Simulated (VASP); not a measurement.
# BiSb (R3m) in VASP: single point with PBEsol

Aim: the single point of BiSb with PBEsol.

Everything below comes from runs of VASP 6.6.1. Logs are shortened: lines on timing, memory, paths and dates and some standing lists are left out, and cuts for length are marked.

## (1) The cell of the first run

The structure is trigonal, space group R3m (No. 160). Conventional cell: a = 4.453 Å, b = 4.453 Å, c = 11.925 Å, α = 90.00°, β = 90.00°, γ = 120.00°. Sb (site symmetry 3m) has 6 Bi at 3.01 to 3.53 Å within 4.0 Å. Bi (site symmetry 3m) has 6 Sb at 3.01 to 3.53 Å within 4.0 Å.

## (2) Single point, PBEsol

Input file INCAR:

```
SYSTEM = BiSb
PREC     = Accurate       ! precision mode
ENCUT    = 500            ! plane-wave cutoff, eV
EDIFF    = 1E-6           ! SCF threshold, eV
ISMEAR   = 0              ! smearing method
SIGMA    = 0.01           ! smearing width, eV
LREAL    = .False.        ! projectors in reciprocal space
LASPH    = .True.         ! aspherical terms in the spheres
NELM     = 120            ! most SCF steps
ALGO     = Normal         ! electronic algorithm
ISIF     = 2              ! what is computed and relaxed
LWAVE    = .False.        ! write WAVECAR
LCHARG   = .False.        ! write CHGCAR
GGA      = PS             ! functional
NBANDS   = 17             ! bands
GGA_COMPAT= .False.
```

Input file KPOINTS:

```
regular mesh
0
Gamma
  4 4 4
  0 0 0
```

Input file POSCAR:

```
BiSb
1.0
    2.2262956400      1.2853523900      3.9751495700
   -2.2262956400      1.2853523900      3.9751495700
    0.0000000000     -2.5707047700      3.9751495700
Sb Bi
1 1
Direct
    0.7680311600      0.7680311600      0.7680311600
    0.2319674900      0.2319674900      0.2319674900
```

Potentials or basis: VASP PAW PBE potentials, release 64 (Sb, Bi_d).

Command:

```
$ cat potpaw_PBE.64/Sb/POTCAR potpaw_PBE.64/Bi_d/POTCAR > POTCAR
$ mpirun -np 1 vasp_std > vasp.out
```

OUTCAR:

```text
SYSTEM = BiSb
   PREC = Accurate
   ENCUT = 500
   EDIFF = 1E-6
   ISMEAR = 0
   LREAL = .False.
   LASPH = .True.
   NELM = 120
   ISIF = 2
   GGA = PS

 ion  position               nearest neighbor table
   1  0.768  0.768  0.768-   2 3.01   2 3.01   2 3.01   2 3.53   2 3.53   2 3.53
   2  0.232  0.232  0.232-   1 3.01   1 3.01   1 3.01   1 3.53   1 3.53   1 3.53

  LATTYP: Found a trigonal (rhomboedric) cell.
 ALAT       =     4.7339557610
 COS(alpha) =     0.5576691020

  Lattice vectors:

 A1 = (   2.2262956400,   1.2853523900,   3.9751495700)
 A2 = (  -2.2262956400,   1.2853523900,   3.9751495700)
 A3 = (   0.0000000000,  -2.5707047700,   3.9751495700)

Analysis of symmetry for initial positions (statically):
=====================================================================
 Subroutine PRICEL returns:
 Original cell was already a primitive cell.

 Routine SETGRP: Setting up the symmetry group for a
 trigonal (rhombohedral) supercell.

 Subroutine GETGRP returns: Found  6 space group operations
 (whereof  6 operations were pure point group operations)
 out of a pool of 12 trial point group operations.

The static configuration has the point symmetry C_3v.

Analysis of symmetry for dynamics (positions and initial velocities):
=====================================================================
 Subroutine PRICEL returns:
 Original cell was already a primitive cell.

 Routine SETGRP: Setting up the symmetry group for a
 trigonal (rhombohedral) supercell.

 Subroutine GETGRP returns: Found  6 space group operations
 (whereof  6 operations were pure point group operations)
 out of a pool of 12 trial point group operations.

The dynamic configuration has the point symmetry C_3v.

 Subroutine INISYM returns: Found  6 space group operations
 (whereof  6 operations are pure point group operations),
 and found     1 'primitive' translations

----------------------------------------------------------------------------------------

                                     Primitive cell

  volume of cell :      68.2511

  direct lattice vectors                    reciprocal lattice vectors
     2.226295640  1.285352390  3.975149570     0.224588321  0.129666128  0.083854287
    -2.226295640  1.285352390  3.975149570    -0.224588321  0.129666128  0.083854287
     0.000000000 -2.570704770  3.975149570     0.000000000 -0.259332255  0.083854287

  length of vectors
     4.733955761  4.733955761  4.733955758     0.272552307  0.272552307  0.272552307

  position of ions in fractional coordinates (direct lattice)
     0.768031160  0.768031160  0.768031160
     0.231967490  0.231967490  0.231967490

  ion indices of the primitive-cell ions
   primitive index   ion index
                 1           1
                 2           2

----------------------------------------------------------------------------------------

 KPOINTS: regular mesh

Automatic generation of k-mesh.
 Grid dimensions read from file:
 generate k-points for:    4    4    4

 Generating k-lattice:

  Cartesian coordinates                     Fractional coordinates (reciprocal lattice)
     0.056147080  0.032416532  0.020963572     0.250000000  0.000000000  0.000000000
    -0.056147080  0.032416532  0.020963572     0.000000000  0.250000000  0.000000000
     0.000000000 -0.064833064  0.020963572    -0.000000000 -0.000000000  0.250000000

  Length of vectors
     0.068138077  0.068138077  0.068138077

  Shift w.r.t. Gamma in fractional coordinates (k-lattice)
     0.000000000  0.000000000  0.000000000

 Subroutine IBZKPT returns following result:
 ===========================================

 Found     13 irreducible k-points:

 Following reciprocal coordinates:
            Coordinates               Weight
  0.000000  0.000000  0.000000      1.000000
  0.250000  0.000000  0.000000      6.000000
  0.500000  0.000000  0.000000      3.000000
  0.250000  0.250000  0.000000      6.000000
  0.500000  0.250000  0.000000     12.000000
 -0.250000  0.250000  0.000000      6.000000
  0.500000  0.500000  0.000000      3.000000
  0.250000  0.250000  0.250000      2.000000
  0.500000  0.250000  0.250000      6.000000
 -0.250000  0.250000  0.250000      6.000000
  0.500000  0.500000  0.250000      6.000000
 -0.250000  0.500000  0.250000      6.000000
  0.500000  0.500000  0.500000      1.000000
   k-points           NKPTS =     13   k-points in BZ     NKDIM =     13   number of bands    NBANDS=     17
   number of dos      NEDOS =    301   number of ions     NIONS =      2
   total plane-waves  NPLWV =  46656
   dimension x,y,z NGX =    36 NGY =   36 NGZ =   36
   dimension x,y,z NGXF=    72 NGYF=   72 NGZF=   72
   ions per type =               1   1
   NGX,Y,Z   is equivalent  to a cutoff of  12.64, 12.64, 12.64 a.u.
   NGXF,Y,Z  is equivalent  to a cutoff of  25.28, 25.28, 25.28 a.u.
 SYSTEM =  BiSb
   PREC   = accura    normal or accurate (medium, high low for compatibility)
   ISTART =      0    job   : 0-new  1-cont  2-samecut
   ICHARG =      2    charge: 1-file 2-atom 10-const
   ISPIN  =      1    spin polarized calculation?
   LNONCOLLINEAR =      F non collinear calculations
   LSORBIT =      F    spin-orbit coupling
   LASPH  =      T    aspherical Exc in radial PAW
   ENCUT  =  500.0 eV  36.75 Ry    6.06 a.u.   8.63  8.63  8.63*2*pi/ulx,y,z
   NELM   =    120;   NELMIN=  2; NELMDL= -5     # of ELM steps
   EDIFF  = 0.1E-05   stopping-criterion for ELM
   LREAL  =      F    real-space projection
   EDIFFG = 0.1E-04   stopping-criterion for IOM
   NSW    =      0    number of steps for IOM
   IBRION =     -1    ionic relax: 0-MD 1-quasi-New 2-CG
   NFREE  =      0    steps in history (QN), initial steepest desc. (CG)
   ISIF   =      2    stress and relaxation
   ISYM   =      2    0-nonsym 1-usesym 2-fastsym
   POTIM  = 0.5000    time-step for ionic-motion
   TEBEG  =    0.0;   TEEND  =   0.0 temperature during run
   PSTRESS=    0.0 pullay stress
   NELECT =      20.0000    total number of electrons
   NUPDOWN=      -1.0000    fix difference up-down
   EMIN   =  10.00;   EMAX   =-10.00  energy-range for DOS
   EFERMI =   0.00;   METHOD = LEGACY
   ISMEAR =     0;   SIGMA  =   0.01  broadening in eV -4-tet -1-fermi 0-gaus
   EFERMI_NEDOS =   21; number of points for ismear=-14 and -15
   IALGO  =     38    algorithm
   IMIX   =      4    mixing-type and parameters
     AMIX     =   0.40;   BMIX     =  1.00
     AMIX_MAG =   1.60;   BMIX_MAG =  1.00
  volume/ion in A,a.u.               =      34.13       230.29
  Fermi-wavevector in a.u.,A,eV,Ry     =   1.087381  2.054851 16.087481  1.182397
  Thomas-Fermi vector in A             =   2.223539
   LORBIT       =      0    0 simple, 1 ext, 2 COOP (PROOUT), +10 PAW based schemes
   GGA     = PS    functional components
   LHFCALC =     F    Hartree Fock is set to
   AEXX    =    0.0000 exact exchange contribution
   IVDW    =     0    specifies the selected vdW correction
   LEPSILON=     F    determine dielectric tensor
   LRPA    =     F    only Hartree local field effects (RPA)
 non-spin polarized calculation
 Gauss-broadening in eV      SIGMA  =   0.01
  energy-cutoff  :      500.00
  volume of cell :       68.25
 maximum number of plane-waves:      1755
 NGX is ok and might be reduce to    36
   NGX = 17   NGY = 17   NGZ = 17

 number of electron      19.9999998 magnetization

 Free energy of the ion-electron system (eV)
  ---------------------------------------------------
  ext. energy  EPLUGINS =         0.00000000
  ---------------------------------------------------
  free energy    TOTEN  =        -8.91373615 eV

  energy without entropy =       -8.91373615  energy(sigma->0) =       -8.91373615

 E-fermi :   5.7197     XC(G=0):  -9.4926

 val. band max:        5.6558216464   @ k =   0.5000   0.0000   0.0000
 cond. band min:       6.0352195534   @ k =   0.5000   0.0000   0.0000
 fundamental gap:      0.3793979070
 Fermi energy:         5.7196815093

 k-point     1 :       0.0000    0.0000    0.0000
  band No.  band energies     occupation
      1     -16.7397      2.00000
      2     -16.7397      2.00000
      3     -16.7319      2.00000
      4     -16.7240      2.00000
      5     -16.7240      2.00000
      6      -6.6336      2.00000
[... 9 lines left out ...]
     16      11.7013      0.00000
     17      12.6432      0.00000

 k-point     2 :       0.2500    0.0000    0.0000
  band No.  band energies     occupation
      1     -16.7439      2.00000
      2     -16.7403      2.00000
      3     -16.7277      2.00000
      4     -16.7238      2.00000
      5     -16.7198      2.00000
      6      -6.0666      2.00000
[... 9 lines left out ...]
     16      12.5730      0.00000
     17      15.5903      0.00000

 k-point     3 :       0.5000    0.0000    0.0000
  band No.  band energies     occupation
      1     -16.7482      2.00000
      2     -16.7417      2.00000
      3     -16.7247      2.00000
      4     -16.7223      2.00000
      5     -16.7149      2.00000
      6      -5.0101      2.00000
[... 9 lines left out ...]
     16      15.0822      0.00000
     17      15.3004      0.00000

 k-point     4 :       0.2500    0.2500    0.0000
  band No.  band energies     occupation
      1     -16.7468      2.00000
      2     -16.7373      2.00000
      3     -16.7297      2.00000
      4     -16.7221      2.00000
      5     -16.7187      2.00000
      6      -5.9471      2.00000
[... 9 lines left out ...]
     16      13.5111      0.00000
     17      13.8719      0.00000

 k-point     5 :       0.5000    0.2500    0.0000
  band No.  band energies     occupation
      1     -16.7492      2.00000
      2     -16.7397      2.00000
      3     -16.7257      2.00000
      4     -16.7203      2.00000
      5     -16.7161      2.00000
      6      -5.0041      2.00000
[... 9 lines left out ...]
     16      15.1740      0.00000
     17      15.5161      0.00000

 k-point     6 :      -0.2500    0.2500    0.0000
  band No.  band energies     occupation
      1     -16.7471      2.00000
      2     -16.7414      2.00000
      3     -16.7243      2.00000
      4     -16.7217      2.00000
      5     -16.7172      2.00000
      6      -5.2277      2.00000
[... 9 lines left out ...]
     16      14.2614      0.00000
     17      15.1324      0.00000

 k-point     7 :       0.5000    0.5000    0.0000
  band No.  band energies     occupation
      1     -16.7540      2.00000
      2     -16.7353      2.00000
      3     -16.7306      2.00000
      4     -16.7170      2.00000
      5     -16.7130      2.00000
      6      -4.9239      2.00000
[... 9 lines left out ...]
     16      15.3459      0.00000
     17      15.9534      0.00000

 k-point     8 :       0.2500    0.2500    0.2500
  band No.  band energies     occupation
      1     -16.7409      2.00000
      2     -16.7409      2.00000
      3     -16.7307      2.00000
      4     -16.7223      2.00000
      5     -16.7223      2.00000
      6      -6.2193      2.00000
[... 9 lines left out ...]
     16      12.5300      0.00000
     17      14.7940      0.00000

 k-point     9 :       0.5000    0.2500    0.2500
  band No.  band energies     occupation
      1     -16.7451      2.00000
      2     -16.7410      2.00000
      3     -16.7264      2.00000
      4     -16.7221      2.00000
      5     -16.7185      2.00000
      6      -5.4940      2.00000
[... 9 lines left out ...]
     16      13.3939      0.00000
     17      14.7397      0.00000

 k-point    10 :      -0.2500    0.2500    0.2500
  band No.  band energies     occupation
      1     -16.7509      2.00000
      2     -16.7384      2.00000
      3     -16.7278      2.00000
      4     -16.7198      2.00000
      5     -16.7140      2.00000
      6      -4.9852      2.00000
[... 9 lines left out ...]
     16      15.4678      0.00000
     17      15.9402      0.00000

 k-point    11 :       0.5000    0.5000    0.2500
  band No.  band energies     occupation
      1     -16.7480      2.00000
      2     -16.7383      2.00000
      3     -16.7283      2.00000
      4     -16.7206      2.00000
      5     -16.7173      2.00000
      6      -5.3057      2.00000
[... 9 lines left out ...]
     16      14.8512      0.00000
     17      15.7854      0.00000

 k-point    12 :      -0.2500    0.5000    0.2500
  band No.  band energies     occupation
      1     -16.7500      2.00000
      2     -16.7392      2.00000
      3     -16.7248      2.00000
      4     -16.7216      2.00000
      5     -16.7146      2.00000
      6      -4.7521      2.00000
[... 9 lines left out ...]
     16      15.7744      0.00000
     17      16.2228      0.00000

 k-point    13 :       0.5000    0.5000    0.5000
  band No.  band energies     occupation
      1     -16.7423      2.00000
      2     -16.7423      2.00000
      3     -16.7295      2.00000
      4     -16.7204      2.00000
      5     -16.7204      2.00000
      6      -5.5869      2.00000
[... 9 lines left out ...]
     16      14.6999      0.00000
     17      15.1649      0.00000

------------------------ aborting loop because EDIFF is reached ----------------------------------------

  FORCE on cell =-STRESS in cart. coord.  units (eV):
  Direction    XX          YY          ZZ          XY          YZ          ZX
  --------------------------------------------------------------------------------------
  -------------------------------------------------------------------------------------
  Total       -0.5777741     -0.5777741     -1.1241917     -0.0000000     -0.0000000      0.0000000
  in kB      -13.5630967    -13.5630967    -26.3901099     -0.0000000     -0.0000000      0.0000000
  external PRESSURE =     -17.8387678 kB  Pullay stress =       0.0000000 kB

 VOLUME and BASIS-vectors are now :
 -----------------------------------------------------------------------------
  energy-cutoff  :      500.00
  volume of cell :       68.25
      direct lattice vectors                 reciprocal lattice vectors
     2.226295640  1.285352390  3.975149570     0.224588321  0.129666128  0.083854287
    -2.226295640  1.285352390  3.975149570    -0.224588321  0.129666128  0.083854287
     0.000000000 -2.570704770  3.975149570     0.000000000 -0.259332255  0.083854287

 POSITION                                       TOTAL-FORCE (eV/Angst)
 -----------------------------------------------------------------------------------
      0.00000      0.00000      9.15912         0.000000      0.000000      0.148246
      0.00000      0.00000      2.76632         0.000000     -0.000000     -0.148246
 -----------------------------------------------------------------------------------
    total drift:                               -0.000000     -0.000000     -0.000670

  FREE ENERGIE OF THE ION-ELECTRON SYSTEM (eV)
  ---------------------------------------------------
  free  energy   TOTEN  =        -8.9137361516 eV

  energy  without entropy=       -8.9137361516  energy(sigma->0) =       -8.91373615
```

Run time: 30 s. Hardware: 1 thread of Intel Xeon (Emerald Rapids), shared host; peak memory 0.2 GiB.

What came out:

| Item | Value |
| --- | --- |
| Free energy | -8.9137 eV |
| Pressure | -1.8 GPa |
| Largest force | 0.148 eV/Å |
| Band gap on the k mesh | 0.38 eV |

Forces in eV/Å, atoms in the order of the input:
```
Sb   0.000  0.000  0.148
Bi   0.000  0.000 -0.148
```

Levels at points of the mesh, in eV from the valence-band top:
| k point | band 6 | band 7 | band 8 | band 9 | band 10 | band 11 | band 12 | band 13 | band 14 | band 15 |
| --- | --- | --- | --- | --- | --- | --- | --- | --- | --- | --- |
| (0.00, 0.00, 0.00) | -12.29 | -5.80 | -1.30 | -0.89 | -0.89 | 2.59 | 3.20 | 3.20 | 5.95 | 6.05 |
| (0.50, 0.00, 0.00) | -10.67 | -8.88 | -1.22 | -1.09 | 0.00 | 0.38 | 0.83 | 1.42 | 7.63 | 8.47 |
| (0.50, 0.50, 0.00) | -10.58 | -7.88 | -4.34 | -2.75 | -2.58 | 2.43 | 5.16 | 5.82 | 6.88 | 9.60 |
| (0.50, 0.50, 0.50) | -11.24 | -8.48 | -0.41 | -0.41 | -0.33 | 1.08 | 1.08 | 1.49 | 7.12 | 9.04 |

Caveat: the k points lie up to 0.43 Å⁻¹ apart; the PAW data sets were made with another functional, which shifts forces and pressure a little; spin-orbit coupling is left out, which moves the levels of the heavy elements. A k mesh can miss the band edges.
